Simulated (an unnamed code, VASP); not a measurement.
# Cross-check of In2O3 between VASP and the unnamed code

Wanted: the spread between two codes on one cell, functional and k mesh. The cell is taken from a series of runs on this material, whose earlier steps may have relaxed, scaled, displaced or heated it; both programs get it as it stands.

Main program and level: unnamed code; plane waves, with VASP 6.6.1 beside it; PBE0.

## 1. The starting structure

The structure is trigonal, space group R-3c (No. 167). Conventional cell: a = 5.487 Å, b = 5.487 Å, c = 14.510 Å, α = 90.00°, β = 90.00°, γ = 120.00°. In has 6 O at 2.12 to 2.25 Å nearest. Nearest to O lie 4 In at 2.12 to 2.25 Å. Farther neighbours and most contacts between anions are not listed.

## 2. The unnamed code: single point, PBE0

The unnamed code runs on its default PAW (the set named soft_2) files.

With cell and atoms fixed, the geometry can't cause a difference; cores, projectors, grids and the points listed under the comparison can.

Contents of input.yaml:

```yaml
crystal:
  lattice:
    - [2.7435, 1.5839604635, 4.8366666667]
    - [-2.7435, 1.5839604635, 4.8366666667]
    - [0.0, -3.167920927, 4.8366666667]
  atoms:
    - { symbol: In, position: [0.3574915378, 0.3574915378, 0.3574915378] }
    - { symbol: In, position: [0.1425084622, 0.1425084622, 0.1425084622] }
    - { symbol: In, position: [0.6425084622, 0.6425084622, 0.6425084622] }
    - { symbol: In, position: [0.8574915378, 0.8574915378, 0.8574915378] }
    - { symbol: O, position: [0.5457895953, 0.9542104047, 0.25] }
    - { symbol: O, position: [0.25, 0.5457895953, 0.9542104047] }
    - { symbol: O, position: [0.9542104047, 0.25, 0.5457895953] }
    - { symbol: O, position: [0.4542104047, 0.0457895953, 0.75] }
    - { symbol: O, position: [0.75, 0.4542104047, 0.0457895953] }
    - { symbol: O, position: [0.0457895953, 0.75, 0.4542104047] }
kpoints:
  mp_grid: { grid: [6, 6, 6] }
  band_path:
    path:
      - [0.0, 0.0, 0.0]
      - [0.5, 0.5, 0.5]
      - [0.76183349, 0.23816651, 0.5]
      - [0.5, -0.23816651, 0.23816651]
      - [0.5, 0.0, 0.0]
      - [0.36908326, -0.36908326, 0.0]
      - [0.63091674, 0.0, 0.36908326]
      - [0.5, 0.0, 0.5]
      - [0.18454163, -0.18454163, 0.0]
    npoints: 1
hamiltonian:
  xc: pbe0
scf:
  occupations: { method: gaussian, width: 0.02 }
  n_extra_bands: 9
output:
  eigenvalues: true
  populations: true
```

On the command line:

```
> dft run input.yaml --threads 8 --pin off --max-ram 16384MiB --backend cpu --events-out ev --progress --plain --runs-dir out
```

Numbers of over 12 decimals in the logs are rounded to 6 here.

Log:

```text
scf.n_extra_bands = 9 over 44 filled bands (N_el = 88.0): the run solves 53 bands
Engine: dft, x86_64-unknown-linux-gnu
Pseudopotentials: kind: paw
Pseudopotential: In, paw, valence charge 13, recommended cutoff 420 eV (normal), In.paw
Pseudopotential: O, paw, valence charge 6, recommended cutoff 420 eV (normal), O.paw
Functional definition: PBE0
  parameter a = 0.25
  parameter kappa = 0.804
  parameter beta = 0.066725
  exchange = (1 - a)*pbe_x(kappa = kappa, mu = beta*pi^2/3) + a*exact_x
  correlation = pbe_c(beta = beta)
Crystal: 10 atoms, lattice volume = 126.109 Å³
Basis set: ecut = 420 eV, 2453 PW (Γ)
Bands: 53, of which v1, the nominal top of the filled ones, is band 44 counted from 1 (43 counted from 0)
Symmetry: 12 space group operations
Space group: R-3c (ITA 167), of the structure as read, at distance tolerance 5.0e-5 Å
k-points: 32 of 216
Non-local potential: In, projectors of the file, l = 0: 2, l = 1: 2, l = 2: 2, l = 3: 2
Non-local potential: O, projectors of the file, l = 0: 2, l = 1: 2, l = 2: 1
PAW form: soft (Blöchl's): semilocal exchange-correlation on the pseudo side does not see the compensation charge
PAW frozen core: In, regenerated for the run's functional, and the local potential with it (the file was generated under x = pbe(κ = 0.804, μ = 0.219515), c = pbe(β = 0.066725))
PAW frozen core: O, regenerated for the run's functional, and the local potential with it (the file was generated under x = pbe(κ = 0.804, μ = 0.219515), c = pbe(β = 0.066725))
PAW one-centre angular grid: In, 590 points (default); XC on 64 Gauss nodes
PAW one-centre angular grid: O, 110 points (default); XC on 64 Gauss nodes
Initial density: superposition of atomic densities (neutral atoms: chi_scale 0, normalization atom), corrected by the library's trained network
Initial wavefunctions: pseudopotential atomic-orbital guess
Functional: x = pbe(κ = 0.804, μ = 0.219515), c = pbe(β = 0.066725), warm-up for x = 0.75 pbe(κ = 0.804, μ = 0.219515) + 0.25 exact, c = pbe(β = 0.066725)
SCF iter   1: F=—  HF=-25796.316895 eV  |F-HF|=—  |Δ(HF+E_count)|=         —  Δρ=1.44e-3  dr2=1.40e-3  ethr=1.77e-3  ⟨swp⟩=13.4  Hψ=7955  notcnv=2
preconditioner: auto → none  [insulator: Δε(μ)=1.285 eV  Ē_g=16.107 eV  σ=0.020 eV  W_gap=1.00  n_scr=32 (ndim 8)  ℏωp=31.0 eV  f_vac=0.020  D(μ)=0.00/eV (n_scr^D=0)]
iter 2 solved again at ethr=6.96e-8 eV; its pass at ethr=1.59e-6 eV (dr2=6.12e-5 eV) is discarded
SCF iter   2: F=-25796.322138 eV  HF=-25796.321774 eV  |F-HF|=3.64e-4  |Δ(HF+E_count)|=   4.88e-3  Δρ=4.87e-4  dr2=6.10e-5  ethr=6.96e-8  ⟨swp⟩=3.3  Hψ=10676  notcnv=0  defer=49
SCF 1 stopped early in 2 iterations: F = -25796.322138 eV  dr2 = 6.10e-5
  greatest PAW one-centre occupation: 0.989 electrons in one spin orbital (limit 2), on the In atom at site 3 (counted from 0), in its partial waves of l = 2
Initial density: handed on by an earlier stage of this run
Initial wavefunctions: those handed on with the density
Functional: x = 0.75 pbe(κ = 0.804, μ = 0.219515) + 0.25 exact, c = pbe(β = 0.066725)
Frozen-core exchange: fock
SCF iter   1: F=—  HF=-25808.740860 eV  |F-HF|=—  |Δ(HF+E_count)|=         —  Δρ=9.71e-3  dr2=9.62e-2  ethr=6.94e-7  ⟨swp⟩=12.8  Hψ=9819  notcnv=0
preconditioner: auto → none  [insulator: Δε(μ)=3.419 eV  Ē_g=19.405 eV  σ=0.020 eV  W_gap=1.00  n_scr=32 (ndim 8)  ℏωp=31.0 eV  f_vac=0.019  D(μ)=0.00/eV (n_scr^D=0)]
SCF iter   2: F=—  HF=-25808.716996 eV  |F-HF|=—  |Δ(HF+E_count)|=   2.39e-2  Δρ=5.62e-3  dr2=2.33e-2  ethr=6.94e-7  ⟨swp⟩=5.1  Hψ=7205  notcnv=0
SCF iter   3: F=—  HF=-25808.772354 eV  |F-HF|=—  |Δ(HF+E_count)|=   5.54e-2  Δρ=3.12e-3  dr2=1.13e-2  ethr=6.94e-7  ⟨swp⟩=5.2  Hψ=7041  notcnv=0  defer=2
SCF iter   4: F=—  HF=-25808.769257 eV  |F-HF|=—  |Δ(HF+E_count)|=   3.10e-3  Δρ=4.52e-4  dr2=7.03e-4  ethr=6.94e-7  ⟨swp⟩=4.0  Hψ=5123  notcnv=0
SCF iter   5: F=—  HF=-25808.770995 eV  |F-HF|=—  |Δ(HF+E_count)|=   1.74e-3  Δρ=6.06e-4  dr2=4.89e-4  ethr=3.04e-7  ⟨swp⟩=5.2  Hψ=4788  notcnv=0  defer=5
SCF iter   6: F=-25808.770859 eV  HF=-25808.770859 eV  |F-HF|=4.48e-7  |Δ(HF+E_count)|=   1.36e-4  Δρ=5.85e-5  dr2=5.70e-6  ethr=3.04e-7  ⟨swp⟩=4.0  Hψ=3929  notcnv=0
SCF 2 stopped early in 6 iterations: F = -25808.770859 eV  dr2 = 5.70e-6
  greatest PAW one-centre occupation: 0.991 electrons in one spin orbital (limit 2), on the In atom at site 3 (counted from 0), in its partial waves of l = 2
hybrid outer 1: dexx = +6.589e-2 eV, tail = 1.06e-4 eV
Frozen-core exchange: fock
SCF iter   1: F=—  HF=-25808.769776 eV  |F-HF|=—  |Δ(HF+E_count)|=         —  Δρ=4.03e-5  dr2=1.54e-6  ethr=6.01e-7  ⟨swp⟩=8.4  Hψ=3978  notcnv=0
preconditioner: auto → none  [insulator: Δε(μ)=3.490 eV  Ē_g=19.426 eV  σ=0.020 eV  W_gap=1.00  n_scr=32 (ndim 8)  ℏωp=31.0 eV  f_vac=0.024  D(μ)=0.00/eV (n_scr^D=0)]
iter 2 solved again at ethr=1.30e-10 eV; its pass at ethr=1.48e-9 eV (dr2=1.14e-7 eV) is discarded
SCF iter   2: F=—  HF=-25808.769779 eV  |F-HF|=—  |Δ(HF+E_count)|=   3.64e-6  Δρ=1.74e-5  dr2=1.75e-7  ethr=1.30e-10  ⟨swp⟩=3.7  Hψ=9476  notcnv=0  defer=33
SCF iter   3: F=-25808.769779 eV  HF=-25808.769779 eV  |F-HF|=1.38e-8  |Δ(HF+E_count)|=   3.29e-8  Δρ=7.43e-6  dr2=2.99e-8  ethr=1.30e-10  ⟨swp⟩=2.6  Hψ=3166  notcnv=0  defer=12
SCF 3 converged in 3 iterations: F = -25808.769779 eV  dr2 = 2.99e-8
hybrid outer 2: dexx = +1.433e-6 eV, tail = 1.01e-7 eV, Δε = 3.06e-3 eV (about 1.24e-4 eV left of the loop's levels)
NSCF: frozen V_eff on 9 k-points
hybrid SCF converged: 2 outer / 9 inner (+2 warm-up), last move |dexx| = 1.43e-6 eV, tail = 1.01e-7 eV
Stability not checked: this state was not tested for a lower state beside it, because the functional holds exact exchange (a hybrid, or Hartree-Fock), whose exchange loop this test does not read (fock_operator; see scf.lower_state_search)
Free energy (F): -25808.769779 eV
Frozen-core exchange: fock
Harris-Foulkes:  -25808.769779 eV  (|F-HF|=1.38e-8)
Internal energy: -25808.769779 eV  (E = F + TS)
E sigma→0 (E₀):  -25808.769779 eV
Fermi energy:    9.210534 eV
--- Per-component energies (eV) ---
  E_band       = -162.515216
  E_kinetic    = 2042.718054
  E_local      = -5872.377006  (includes V_loc(G=0)·N_el)
  E_nonlocal   = 1769.447554
  E_hartree    = 2269.341768
  E_xc         = -998.444957
  E_vxc        = -737.876870  (∫ρ·V_xc dr)
  E_exx        = -284.092851  (= α·E_x^exact, valence–valence)
  E_paw        = -17628.119696  (= ΣΔE_a)
  E_vpaw       = -1334.939846  (= ΣTr[D̂ρ^β])
  E_aug_tail   = 0.014434  (compensation charges beyond the density's cutoff)
  E_ewald      = -7109.198433
  E_core_change = 1.941355  (= ΣΔE_core)
  E_smearing   = -0.000000  (= −TS)
  E_closure    = -0.000000  (closes the sum)
  Σ components = -25808.769779   (vs F -25808.769779, Δ=0.00e0)
--- Band table (eV; the first three rows and the last of 32) ---
  k-point 0: bands = [... 40 lower, 7.1910, 7.1910, 7.4652, 7.4652, 10.9558, 15.4568, 16.4227, 17.4329, ... 5 higher]
  k-point 1: bands = [... 40 lower, 7.1984, 7.2576, 7.2868, 7.4032, 11.7871, 15.8108, 16.2539, 17.1181, ... 5 higher]
  k-point 2: bands = [... 40 lower, 6.8586, 6.9001, 7.3015, 7.4480, 13.3402, 15.9719, 16.0890, 16.3496, ... 5 higher]
  k-point 31: bands = [... 40 lower, 7.2817, 7.2817, 7.2817, 7.2817, 14.2527, 14.2527, 17.4655, 17.4655, ... 5 higher]
--- Löwdin populations: 10 sites ---
  site symbol       q [e]
     0     In     11.7269
     1     In     11.7269
     2     In     11.7269
     3     In     11.7269
     4      O      6.7988
     5      O      6.7988
     6      O      6.7988
     7      O      6.7988
     8      O      6.7988
     9      O      6.7988
  spilling = 0.003409 (of n_electrons = 88.000000)
```

Run time: 4.6 min. Hardware: 8 threads of Intel Xeon at 2.70GHz, shared host; peak memory 6.3 GiB.

## 3. VASP: single point, PBE0

The same cell, functional, mesh and smearing now go to VASP, with its own data sets.

Lines of VASP's logs that name or quote its potential files are left out.

The run reads the wave functions of an earlier VASP run, which isn't shown here.

Contents of INCAR:

```
SYSTEM = In2O3
PREC = Accurate
ENCUT = 520
EDIFF = 1E-06
NELM = 100
ISMEAR = 0
SIGMA = 0.02
LREAL = .FALSE.
ALGO = Normal
LHFCALC = .TRUE.
AEXX = 0.25
GGA = PE
LASPH = .TRUE.
NBANDS = 54
PRECFOCK = Fast
LORBIT = 11
LWAVE = .FALSE.
LCHARG = .FALSE.
KPAR = 16
ISIF = 2
```

Contents of POSCAR:

```
In2O3
1.0
    2.7435000000      1.5839604635      4.8366666667
   -2.7435000000      1.5839604635      4.8366666667
    0.0000000000     -3.1679209270      4.8366666667
In O
4 6
Direct
    0.3574915378      0.3574915378      0.3574915378
    0.1425084622      0.1425084622      0.1425084622
    0.6425084622      0.6425084622      0.6425084622
    0.8574915378      0.8574915378      0.8574915378
    0.5457895953      0.9542104047      0.2500000000
    0.2500000000      0.5457895953      0.9542104047
    0.9542104047      0.2500000000      0.5457895953
    0.4542104047      0.0457895953      0.7500000000
    0.7500000000      0.4542104047      0.0457895953
    0.0457895953      0.7500000000      0.4542104047
```

Contents of KPOINTS:

```
Automatic mesh
0
Gamma
6 6 6
0 0 0
```

The projector-augmented-wave data sets are In_d and O (PBE family, release 64).

On the command line:

```
> mpirun -np 16 vasp_std
```

Log:

```text
[banner, memory and clock lines left out]
running   16 mpi-ranks, on    1 nodes
 distrk:  each k-point on    1 cores,   16 groups
 distr:  one band on    1 cores,    1 groups

 POSCAR found type information on POSCAR InO
 POSCAR found :  2 types and      10 ions
|                                                                             |
|           W    W    AA    RRRRR   N    N  II  N    N   GGGG   !!!           |
|           W    W   A  A   R    R  NN   N  II  NN   N  G    G  !!!           |
|           W    W  A    A  R    R  N N  N  II  N N  N  G       !!!           |
|           W WW W  AAAAAA  RRRRR   N  N N  II  N  N N  G  GGG   !            |
|           WW  WW  A    A  R   R   N   NN  II  N   NN  G    G                |
|           W    W  A    A  R    R  N    N  II  N    N   GGGG   !!!           |
|                                                                             |
|     For optimal performance we recommend to set                             |
|       NCORE = 2 up to number-of-cores-per-socket                            |
|     NCORE specifies how many cores store one orbital (NPAR=cpu/NCORE).      |
|     This setting can greatly improve the performance of VASP for DFT.       |
|     The default, NCORE=1 might be grossly inefficient on modern             |
|     multi-core architectures or massively parallel machines. Do your        |
|     Unfortunately you need to use the default for GW and RPA                |
|     calculations (for HF NCORE is supported but not extensively tested      |
|     yet).                                                                   |
|                                                                             |

 LDA part: xc-table for (Slater+PW92), standard interpolation
 found WAVECAR, reading the header
 POSCAR, INCAR and KPOINTS ok, starting setup
 FFT: planning ... GRIDC
 FFT: planning ... GRID_SOFT
 FFT: planning ... GRID
 reading WAVECAR
 the WAVECAR file was read successfully
 initial charge from wavefunction
 entering main loop
       N       E                     dE             d eps       ncg     rms          rms(c)
DAV:   1    -0.745233453386E+02   -0.74523E+02   -0.19680E+00  4560   0.100E+01    0.617E+00
DAV:   2    -0.745784787341E+02   -0.55133E-01   -0.18672E-01  4446   0.224E+00    0.735E+00
DAV:   3    -0.745701067340E+02    0.83720E-02   -0.24719E-02  5176   0.898E-01    0.630E+00
DAV:   4    -0.745688608837E+02    0.12459E-02   -0.50850E-03  4648   0.481E-01    0.395E+00
DAV:   5    -0.745682472547E+02    0.61363E-03   -0.48610E-04  4784   0.228E-01    0.240E+00
DAV:   6    -0.745680361190E+02    0.21114E-03   -0.22338E-04  4876   0.113E-01    0.146E+00
DAV:   7    -0.745679779189E+02    0.58200E-04   -0.36873E-05  4576   0.465E-02    0.908E-01
DAV:   8    -0.745679586627E+02    0.19256E-04   -0.10401E-05  4692   0.288E-02    0.556E-01
DAV:   9    -0.745679542667E+02    0.43960E-05   -0.56085E-06  3498   0.179E-02    0.338E-01
DAV:  10    -0.745679535682E+02    0.69846E-06   -0.17468E-06  2740   0.102E-02
   1 F= -.74567954E+02 E0= -.74567954E+02  d E =-.399642E-32
```

(Part 1 of 2 ends here.)

[Lines on the potential files, build, host, timing and source positions are cut from VASP's logs without a mark.]

[Logs are printed without paths, hosts, clocks, repeated set-up lines and the standing remarks that a program may print on its own settings, such as how far it seeks lower states.]

[Hosts, paths, dates, database ids (printed as entryN), source tags and the programs' standing remarks are cut or masked in the printed files.]

[VASP runs that did not converge can be left out without a line of their own.]
